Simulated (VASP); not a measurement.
# GaSb: convergence, molecular dynamics at constant energy

GaSb, F-43m (no. 216), 8 atoms in the cell. PBE, molecular dynamics; PAW potentials Sb, Ga_d (PBE set). VASP 6.6.1.

Wanted: spread of the conserved energy within 1 meV/atom; rise of the mean potential energy above the start within 2 meV/atom; mean pressure within 0.5 GPa.

Ensemble: NVE; Temperature set (K): 2000.

POSCAR:
```
GaSb
1.0
    6.1180000000      0.0000000000      0.0000000000
    0.0000000000      6.1180000000      0.0000000000
    0.0000000000      0.0000000000      6.1180000000
Sb Ga
4 4
Direct
    0.2500000000      0.2500000000      0.2500000000
    0.2500000000      0.7500000000      0.7500000000
    0.7500000000      0.2500000000      0.7500000000
    0.7500000000      0.7500000000      0.2500000000
    0.0000000000      0.0000000000      0.0000000000
    0.0000000000      0.5000000000      0.5000000000
    0.5000000000      0.0000000000      0.5000000000
    0.5000000000      0.5000000000      0.0000000000
```

The series start from Time step (fs): 2.25; Electronic threshold (eV): 1e-5; Cutoff (eV): 290; k mesh: 2 × 2 × 2; Precision and projection: Accurate, reciprocal space; Electronic algorithm: Normal; Extrapolation between steps: IWAVPR 12, NELMIN 4. Each series keeps the choices made before it, and each single choice may use up half of a tolerance.

## Time step (fs)

| Time step (fs) | Spread of the conserved energy (meV/atom) | Rise of the mean potential energy above the start (meV/atom) | Mean pressure (GPa) | Time (s) |
|---|---|---|---|---|
| 6.75 | 3.6 | 86.1 | 3.59 | 44 |
| 4.5 | 1.7 | 86.8 | 3.52 | 58 |
| 3.375 | 1.1 | 87.3 | 3.52 | 76 |
| 2.25 | 0.7 | 87.6 | 3.56 | 114 |
| 1.125 (reference) | 0.6 | 88.1 | 3.56 | 194 |

## Electronic threshold (eV)

| Electronic threshold (eV) | Spread of the conserved energy (meV/atom) | Rise of the mean potential energy above the start (meV/atom) | Mean pressure (GPa) | Time (s) |
|---|---|---|---|---|
| 0.001 | 3.5 | 87.6 | 3.55 | 63 |
| 0.0001 | 1.6 | 87.4 | 3.54 | 66 |
| 1e-5 | 1.1 | 87.3 | 3.52 | 76 |
| 1e-6 | 0.9 | 87.3 | 3.54 | 79 |
| 1e-7 (reference) | 0.9 | 87.3 | 3.56 | 98 |

## Cutoff (eV)

| Cutoff (eV) | Spread of the conserved energy (meV/atom) | Rise of the mean potential energy above the start (meV/atom) | Mean pressure (GPa) | Time (s) |
|---|---|---|---|---|
| 220 | 1.2 | 87.6 | -5.79 | 56 |
| 260 | 1.0 | 87.3 | 2.32 | 53 |
| 290 | 1.1 | 87.3 | 3.52 | 76 |
| 330 | 1.1 | 87.4 | 3.66 | 70 |
| 380 | 1.0 | 87.3 | 3.54 | 92 |
| 420 (reference) | 1.0 | 87.3 | 3.58 | 127 |

## k mesh

| k mesh | Spread of the conserved energy (meV/atom) | Rise of the mean potential energy above the start (meV/atom) | Mean pressure (GPa) | Time (s) |
|---|---|---|---|---|
| 1 × 1 × 1 | 1.3 | -12.6 | 15.94 | 46 |
| 2 × 2 × 2 | 1.1 | 87.3 | 3.52 | 76 |
| 3 × 3 × 3 | 1.0 | 84.6 | 3.55 | 142 |
| 4 × 4 × 4 (reference) | 1.1 | 84.9 | 3.27 | 227 |

## Precision and projection

| Precision and projection | Spread of the conserved energy (meV/atom) | Rise of the mean potential energy above the start (meV/atom) | Mean pressure (GPa) | Time (s) |
|---|---|---|---|---|
| Accurate, reciprocal space | 1.1 | 84.9 | 3.27 | 227 |
| Accurate, Auto | 1.1 | 84.9 | 3.27 | 250 |
| Normal, Auto | 1.2 | 84.9 | 3.28 | 135 |
| Single, Auto | 1.1 | 85.6 | 3.34 | 198 |
| Low, On | 2.9 | 85.0 | 3.51 | 130 |

## Electronic algorithm

| Electronic algorithm | Spread of the conserved energy (meV/atom) | Rise of the mean potential energy above the start (meV/atom) | Mean pressure (GPa) | Time (s) |
|---|---|---|---|---|
| Normal | 1.2 | 84.9 | 3.28 | 135 |
| Fast | 1.4 | 85.0 | 3.31 | 146 |
| VeryFast | 1.6 | 85.0 | 3.32 | 172 |
| All | 0.9 | 84.8 | 3.32 | 232 |

## Extrapolation between steps

| Extrapolation between steps | Spread of the conserved energy (meV/atom) | Rise of the mean potential energy above the start (meV/atom) | Mean pressure (GPa) | Time (s) |
|---|---|---|---|---|
| IWAVPR 12, NELMIN 4 | 1.2 | 84.9 | 3.28 | 135 |
| NELMIN 2 | 1.2 | 84.9 | 3.28 | 140 |
| MAXMIX 40 | 1.1 | 84.9 | 3.31 | 150 |
| IWAVPR 11 | 1.2 | 84.7 | 3.36 | 176 |
| IWAVPR 0 | 0.9 | 84.8 | 3.32 | 255 |
| IWAVPR 13 | 1.2 | 84.9 | 3.32 | 187 |

## Question

The rows run from the loosest to the tightest. For each series: choose the loosest value from which every tighter one stays within half of the tolerance; for a choice without an order, such as the algorithm, keep the first row unless others stay within half of the tolerance and are at least 30 % faster, and then take the fastest.

## Answer

- Time step (fs): 3.375
- Electronic threshold (eV): 1e-5
- Cutoff (eV): 290
- k mesh: 4 × 4 × 4, the tightest run, since the next looser one already misses (convergence isn't shown beyond it)
- Precision and projection: Normal, Auto
- Electronic algorithm: Normal
- Extrapolation between steps: IWAVPR 12, NELMIN 4

## All choices together

| Input | Spread of the conserved energy (meV/atom) | Rise of the mean potential energy above the start (meV/atom) | Mean pressure (GPa) | Time (s) |
|---|---|---|---|---|
| defaults with a 3 fs step (naive) | 3.6 | -34.2 | 13.80 | 24 |
| chosen settings | 0.7 | 85.1 | 3.33 | 188 |
| reference settings throughout | 0.1 | 85.6 | 3.37 | 1036 |

The chosen settings stay within the tolerance of the reference run, but the reference itself isn't shown to be converged in: k mesh.

1 cheaper combination failed this check first and made the worst setting one step tighter.

## The input

INCAR:
```
SYSTEM = GaSb
  GGA = PE
  PREC = Normal
  ENCUT = 290
  EDIFF = 1E-5
  NELMIN = 4
  NELM = 60
  ALGO = Normal
  LREAL = Auto
  LASPH = .True.
  ISMEAR = 0
  SIGMA = 0.05
  ISYM = 0
  LWAVE = .False.
  LCHARG = .False.
  IBRION = 0
  NSW = 40
  POTIM = 2.25
  TEBEG = 2000
  MDALGO = 1
  ANDERSEN_PROB = 0.0
  ISIF = 2
  RANDOM_SEED = 280941 0 0
  KPAR = 4
```

KPOINTS:
```
Automatic mesh
0
Monkhorst-Pack
  4 4 4
  0 0 0
```

Commands:
```
cat potpaw_PBE.64/Sb/POTCAR potpaw_PBE.64/Ga_d/POTCAR > POTCAR
mpirun -np 4 vasp_std > vasp.out
```

Limits: 90 fs of 8 atoms are too short for converged averages.

The chosen input took VASP 6.6.1 188 s on 4 cores (Intel Xeon Platinum 8559C (Emerald Rapids)), a shared host.

## An input that fails: electronic threshold far too loose

It runs to its end, but against the starting run it is off by 6.7 meV/atom in the spread of the conserved energy, 1.4 meV/atom in the rise of the mean potential energy above the start, 0.09 GPa in the mean pressure.

Changed tags against the starting input:
```
- EDIFF = 1e-05
- NELMIN = 4
+ EDIFF = 0.1
```
